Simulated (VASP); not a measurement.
# Cu2As (P4/nmm) in VASP: further runs

Runs on Cu2As. Level: PBEsol. Tasks: single point.

Everything below comes from runs of VASP 6.6.1. Logs are shortened: lines on timing, memory, paths and dates and some standing lists are left out, and cuts for length are marked.

## Step 1: The cell of the first run

Symmetry: P4/nmm, No. 129, tetragonal system. Conventional cell: a = 3.749 Å, b = 3.749 Å, c = 5.840 Å, α = 90.00°, β = 90.00°, γ = 90.00°. Cu (site symmetry -4m2) has 4 As at 2.53 Å and 8 Cu at 2.56 to 2.65 Å within 3.3 Å. Within 3.2 Å of Cu (site symmetry 4mm) lie 5 As at 2.41 to 2.65 Å and 4 Cu at 2.56 Å. Within 3.2 Å of As (site symmetry 4mm) lie 9 Cu at 2.41 to 2.65 Å.

## Step 2: Single point, PBEsol

INCAR

```
PREC = Accurate
ENCUT = 520
EDIFF = 1E-6
ISMEAR = 0
SIGMA = 0.1
LREAL = False
LASPH = True
NELM = 100
ALGO = Normal
ISIF = 2
LWAVE = False
LCHARG = True
GGA = PS
LELF = True
LVHAR = True
NBANDS = 36
```

KPOINTS

```
Automatic mesh
0
Gamma
  14 14 8
```

POSCAR

```
Cu2As
1.0
    3.7488856533      0.0000000000      0.0000000000
    0.0000000000      3.7488856533      0.0000000000
    0.0000000000      0.0000000000      5.8401977332
Cu As
4 2
Direct
    0.0000000000      0.0000000000      0.0000000000
    0.5000000000      0.5000000000      0.0000000000
    0.0000000000      0.5000000000      0.2977489594
    0.5000000000      0.0000000000      0.7022510406
    0.0000000000      0.5000000000      0.7096333768
    0.5000000000      0.0000000000      0.2903666232
```

Potentials or basis: VASP PAW PBE potentials, release 64 (Cu, As).

Command:

```bash
$ cat potpaw_PBE.64/Cu/POTCAR potpaw_PBE.64/As/POTCAR > POTCAR
$ mpirun -np 1 vasp_std > vasp.out
```

OUTCAR:

```text
PREC = Accurate
   ENCUT = 520
   EDIFF = 1E-6
   ISMEAR = 0
   LREAL = False
   LASPH = True
   NELM = 100
   ISIF = 2
   GGA = PS

 ion  position               nearest neighbor table
   1  0.000  0.000  0.000-   5 2.53   6 2.53   5 2.53   6 2.53   3 2.56   3 2.56   4 2.56   4 2.56
                             2 2.65   2 2.65   2 2.65   2 2.65
   2  0.500  0.500  0.000-   5 2.53   6 2.53   6 2.53   5 2.53   4 2.56   3 2.56   3 2.56   4 2.56
                             1 2.65   1 2.65   1 2.65   1 2.65
   3  0.000  0.500  0.298-   5 2.41   2 2.56   1 2.56   1 2.56   2 2.56   6 2.65   6 2.65   6 2.65
                             6 2.65
   4  0.500  0.000  0.702-   6 2.41   2 2.56   1 2.56   2 2.56   1 2.56   5 2.65   5 2.65   5 2.65
                             5 2.65
   5  0.000  0.500  0.710-   3 2.41   2 2.53   1 2.53   1 2.53   2 2.53   4 2.65   4 2.65   4 2.65
                             4 2.65
   6  0.500  0.000  0.290-   4 2.41   2 2.53   1 2.53   2 2.53   1 2.53   3 2.65   3 2.65   3 2.65
                             3 2.65

  LATTYP: Found a simple tetragonal cell.
 ALAT       =     3.7488856533
 C/A-ratio  =     1.5578489912

  Lattice vectors:

 A1 = (   3.7488856533,   0.0000000000,   0.0000000000)
 A2 = (   0.0000000000,   3.7488856533,   0.0000000000)
 A3 = (   0.0000000000,   0.0000000000,   5.8401977332)

Analysis of symmetry for initial positions (statically):
=====================================================================
 Subroutine PRICEL returns:
 Original cell was already a primitive cell.

 Routine SETGRP: Setting up the symmetry group for a
 simple tetragonal supercell.

 Subroutine GETGRP returns: Found 16 space group operations
 (whereof  8 operations were pure point group operations)
 out of a pool of 16 trial point group operations.

The static configuration has the point symmetry D_2d.
 The point group associated with its full space group is D_4h.

Analysis of symmetry for dynamics (positions and initial velocities):
=====================================================================
 Subroutine PRICEL returns:
 Original cell was already a primitive cell.

 Routine SETGRP: Setting up the symmetry group for a
 simple tetragonal supercell.

 Subroutine GETGRP returns: Found 16 space group operations
 (whereof  8 operations were pure point group operations)
 out of a pool of 16 trial point group operations.

The dynamic configuration has the point symmetry D_2d.
 The point group associated with its full space group is D_4h.

[... 109 lines left out ...]
   NSW    =      0    number of steps for IOM
   IBRION =     -1    ionic relax: 0-MD 1-quasi-New 2-CG
   NFREE  =      0    steps in history (QN), initial steepest desc. (CG)
   ISIF   =      2    stress and relaxation
   ISYM   =      2    0-nonsym 1-usesym 2-fastsym
   POTIM  = 0.5000    time-step for ionic-motion
   TEBEG  =    0.0;   TEEND  =   0.0 temperature during run
   PSTRESS=    0.0 pullay stress
   NELECT =      54.0000    total number of electrons
   NUPDOWN=      -1.0000    fix difference up-down
   EMIN   =  10.00;   EMAX   =-10.00  energy-range for DOS
   EFERMI =   0.00;   METHOD = LEGACY
   ISMEAR =     0;   SIGMA  =   0.10  broadening in eV -4-tet -1-fermi 0-gaus
   EFERMI_NEDOS =   21; number of points for ismear=-14 and -15
   IALGO  =     38    algorithm
   IMIX   =      4    mixing-type and parameters
     AMIX     =   0.40;   BMIX     =  1.00
     AMIX_MAG =   1.60;   BMIX_MAG =  1.00
  volume/ion in A,a.u.               =      13.68        92.32
  Fermi-wavevector in a.u.,A,eV,Ry     =   1.423843  2.690673 27.583484  2.027329
  Thomas-Fermi vector in A             =   2.544397
   LORBIT       =      0    0 simple, 1 ext, 2 COOP (PROOUT), +10 PAW based schemes
   GGA     = PS    functional components
   LHFCALC =     F    Hartree Fock is set to
   AEXX    =    0.0000 exact exchange contribution
   IVDW    =     0    specifies the selected vdW correction
   LEPSILON=     F    determine dielectric tensor
   LRPA    =     F    only Hartree local field effects (RPA)
 non-spin polarized calculation
 Gauss-broadening in eV      SIGMA  =   0.10
  energy-cutoff  :      520.00
  volume of cell :       82.08
 maximum number of plane-waves:      2236
 NGX is ok and might be reduce to    28
   NGX = 13   NGY = 13   NGZ = 21

 number of electron      54.0000042 magnetization

 Free energy of the ion-electron system (eV)
  ---------------------------------------------------
  ext. energy  EPLUGINS =         0.00000000
  ---------------------------------------------------
  free energy    TOTEN  =       -27.45774892 eV

  energy without entropy =      -27.44876558  energy(sigma->0) =      -27.45325725

 E-fermi :   7.5873     XC(G=0): -12.1264

 val. band max:        7.5648793805   @ k =   0.5000   0.1429   0.2500
 cond. band min:       7.6187465820   @ k =   0.2143   0.0000   0.1250
 fundamental gap:      0.0538672015
 Fermi energy:         7.5873154542

 k-point     1 :       0.0000    0.0000    0.0000
  band No.  band energies     occupation
      1      -6.0539      2.00000
      2      -4.0007      2.00000
      3       0.3669      2.00000
      4       2.4950      2.00000
      5       2.7073      2.00000
      6       2.7073      2.00000
[... 925 lines left out ...]
     35      14.9772      0.00000
     36      16.1220      0.00000

 [... further k-points ...]

------------------------ aborting loop because EDIFF is reached ----------------------------------------

  FORCE on cell =-STRESS in cart. coord.  units (eV):
  Direction    XX          YY          ZZ          XY          YZ          ZX
  --------------------------------------------------------------------------------------
  -------------------------------------------------------------------------------------
  Total        0.1906317      0.1906317      0.3019463      0.0000000      0.0000000      0.0000000
  in kB        3.7211214      3.7211214      5.8939753      0.0000000      0.0000000      0.0000000
  external PRESSURE =       4.4454061 kB  Pullay stress =       0.0000000 kB

 VOLUME and BASIS-vectors are now :
 -----------------------------------------------------------------------------
  energy-cutoff  :      520.00
  volume of cell :       82.08
      direct lattice vectors                 reciprocal lattice vectors
     3.748885653  0.000000000  0.000000000     0.266745933  0.000000000  0.000000000
     0.000000000  3.748885653  0.000000000     0.000000000  0.266745933  0.000000000
     0.000000000  0.000000000  5.840197733     0.000000000  0.000000000  0.171227079

 POSITION                                       TOTAL-FORCE (eV/Angst)
 -----------------------------------------------------------------------------------
      0.00000      0.00000      0.00000         0.000000     -0.000000      0.000000
      1.87444      1.87444      0.00000        -0.000000      0.000000      0.000000
      0.00000      1.87444      1.73891        -0.000000      0.000000      0.011304
      1.87444      0.00000      4.10128         0.000000      0.000000     -0.011304
      0.00000      1.87444      4.14440         0.000000      0.000000     -0.006117
      1.87444      0.00000      1.69580         0.000000      0.000000      0.006117
 -----------------------------------------------------------------------------------
    total drift:                                0.000000      0.000000      0.000000

  FREE ENERGIE OF THE ION-ELECTRON SYSTEM (eV)
  ---------------------------------------------------
  free  energy   TOTEN  =       -27.4577489174 eV

  energy  without entropy=      -27.4487655815  energy(sigma->0) =      -27.45325725
```

OSZICAR:

```text
N       E                     dE             d eps       ncg     rms          rms(c)
DAV:   1     0.448999271497E+03    0.44900E+03   -0.23563E+04 13072   0.224E+03
DAV:   2     0.179747088930E+02   -0.43102E+03   -0.41704E+03 12960   0.418E+02
DAV:   3    -0.301836153430E+02   -0.48158E+02   -0.45908E+02 14696   0.176E+02
DAV:   4    -0.322366057114E+02   -0.20530E+01   -0.20288E+01 19596   0.422E+01
DAV:   5    -0.322574277619E+02   -0.20822E-01   -0.20808E-01 19824   0.419E+00    0.182E+01
DAV:   6    -0.311127307543E+02    0.11447E+01   -0.59680E+01 16064   0.161E+02    0.122E+01
DAV:   7    -0.274580913412E+02    0.36546E+01   -0.14334E+01 15660   0.926E+01    0.247E+00
DAV:   8    -0.274992507531E+02   -0.41159E-01   -0.19379E+00 18468   0.360E+01    0.172E+00
DAV:   9    -0.275054827505E+02   -0.62320E-02   -0.40920E-01 18740   0.185E+01    0.156E+00
DAV:  10    -0.274599203180E+02    0.45562E-01   -0.10893E-01 17896   0.660E+00    0.413E-01
DAV:  11    -0.274578471565E+02    0.20732E-02   -0.14909E-02 20288   0.148E+00    0.128E-01
DAV:  12    -0.274577811472E+02    0.66009E-04   -0.22058E-03 22032   0.631E-01    0.449E-02
DAV:  13    -0.274577728401E+02    0.83071E-05   -0.15629E-04 16096   0.183E-01    0.352E-02
DAV:  14    -0.274577479927E+02    0.24847E-04   -0.75613E-05 18532   0.198E-01    0.613E-03
DAV:  15    -0.274577494454E+02   -0.14527E-05   -0.25201E-05 19464   0.654E-02    0.627E-03
DAV:  16    -0.274577489174E+02    0.52797E-06   -0.10580E-06  7868   0.249E-02
   1 F= -.27457749E+02 E0= -.27453257E+02  d E =-.898334E-02
```

Wall time 9 min (1 thread of Intel Xeon Platinum 8259CL at 2.50GHz (Skylake/Cascade Lake), shared host); peak memory 0.49 GiB.

Results:

```
Free energy            : -27.4577 eV
Pressure               : 0.4 GPa
Largest force          : 0.011 eV/Å
Band gap on the k mesh : zero (bands 27 and 28 overlap by 3.49 eV)
```

Forces on the atoms (eV/Å):
```
Cu   0.000  0.000  0.000
Cu   0.000  0.000  0.000
Cu   0.000  0.000  0.011
Cu   0.000  0.000 -0.011
As   0.000  0.000 -0.006
As   0.000  0.000  0.006
```

Stress tensor (GPa, compression positive):
```
0.37 0.00 0.00
0.00 0.37 0.00
0.00 0.00 0.59
```

Levels at points of the mesh, in eV from the Fermi level:
```tsv
k point	band 25	band 26	band 27	band 28	band 29	band 30
(0.00, 0.00, 0.00)	-2.32	-0.84	0.87	0.93	0.93	2.63
(0.50, 0.00, 0.00)	-1.65	-1.65	1.01	1.01	3.35	3.35
(0.50, 0.50, 0.00)	-2.11	-2.11	-2.06	-2.06	0.09	0.09
(0.00, 0.00, 0.50)	-0.96	-0.96	-0.24	-0.24	2.05	2.52
(0.50, 0.00, 0.50)	0.50	0.50	1.43	1.43	1.45	1.45
(0.50, 0.50, 0.50)	-2.39	-2.39	-1.72	-1.72	3.21	3.21
```

Caveat: the PAW data sets were made with another functional, which shifts forces and pressure a little.

## Step 3: Single point, PBEsol

This run uses another cell than the first one, of 14.21 Å³/atom.

INCAR

```
PREC = Accurate ; ENCUT = 520
EDIFF = 1E-7 ; ISMEAR = 0
SIGMA = 0.1 ; LREAL = F
LASPH = T ; NELM = 100
ALGO = Normal ; ISIF = 2
LWAVE = F ; LCHARG = F
GGA = PS ; NBANDS = 36
```

KPOINTS

```
regular mesh
0
Gamma
  6 6 4
```

POSCAR

```
Cu2As
1.0
    3.7880000000      0.0000000000      0.0000000000
    0.0000000000      3.7880000000      0.0000000000
    0.0000000000      0.0000000000      5.9420000000
Cu As
4 2
Direct
    0.0000000000      0.0000000000      0.0000000000
    0.5000000000      0.5000000000      0.0000000000
    0.0000000000      0.5000000000      0.3030000000
    0.5000000000      0.0000000000      0.6970000000
    0.0000000000      0.5000000000      0.7090000000
    0.5000000000      0.0000000000      0.2910000000
```

Potentials or basis: VASP PAW PBE potentials, release 64 (Cu, As).

Command:

```bash
$ cat potpaw_PBE.64/Cu/POTCAR potpaw_PBE.64/As/POTCAR > POTCAR
$ mpirun -np 1 vasp_std > vasp.out
```

It took 1.9 min on 1 thread of Intel Xeon Platinum 8259CL at 2.50GHz (Skylake/Cascade Lake), shared host; peak memory 0.22 GiB.

The run converged. Its results:

| Quantity | Value |
| --- | --- |
| Free energy | -27.3872 eV |
| Pressure | -4.3 GPa |
| Largest force | 0.241 eV/Å |
| Band gap on the k mesh | zero (bands 27 and 28 overlap by 3.33 eV) |

Forces in eV/Å, atoms in the order of the input:
```
Cu   0.000  0.000  0.000
Cu   0.000  0.000  0.000
Cu   0.000  0.000 -0.241
Cu   0.000  0.000  0.241
As   0.000  0.000  0.241
As   0.000  0.000 -0.241
```

Stress tensor (GPa, compression positive):
```
-3.94  0.00  0.00
 0.00 -3.94  0.00
 0.00  0.00 -4.96
```

Levels at points of the mesh, in eV from the Fermi level:
| k point | band 25 | band 26 | band 27 | band 28 | band 29 | band 30 |
| --- | --- | --- | --- | --- | --- | --- |
| (0.00, 0.00, 0.00) | -2.19 | -0.81 | 0.71 | 0.93 | 0.93 | 2.58 |
| (0.50, 0.00, 0.00) | -1.58 | -1.58 | 1.04 | 1.04 | 3.37 | 3.37 |
| (0.50, 0.50, 0.00) | -1.96 | -1.96 | -1.94 | -1.94 | 0.05 | 0.05 |
| (0.00, 0.00, 0.50) | -0.83 | -0.83 | -0.24 | -0.24 | 1.94 | 2.46 |
| (0.50, 0.00, 0.50) | 0.45 | 0.45 | 1.39 | 1.39 | 1.42 | 1.42 |
| (0.50, 0.50, 0.50) | -2.26 | -2.26 | -1.60 | -1.60 | 3.07 | 3.07 |

Caveat: the cell stands under tension; the PAW data sets were made with another functional, which shifts forces and pressure a little.

The gap in the log of VASP goes by the Fermi energy; the results here count the filled bands.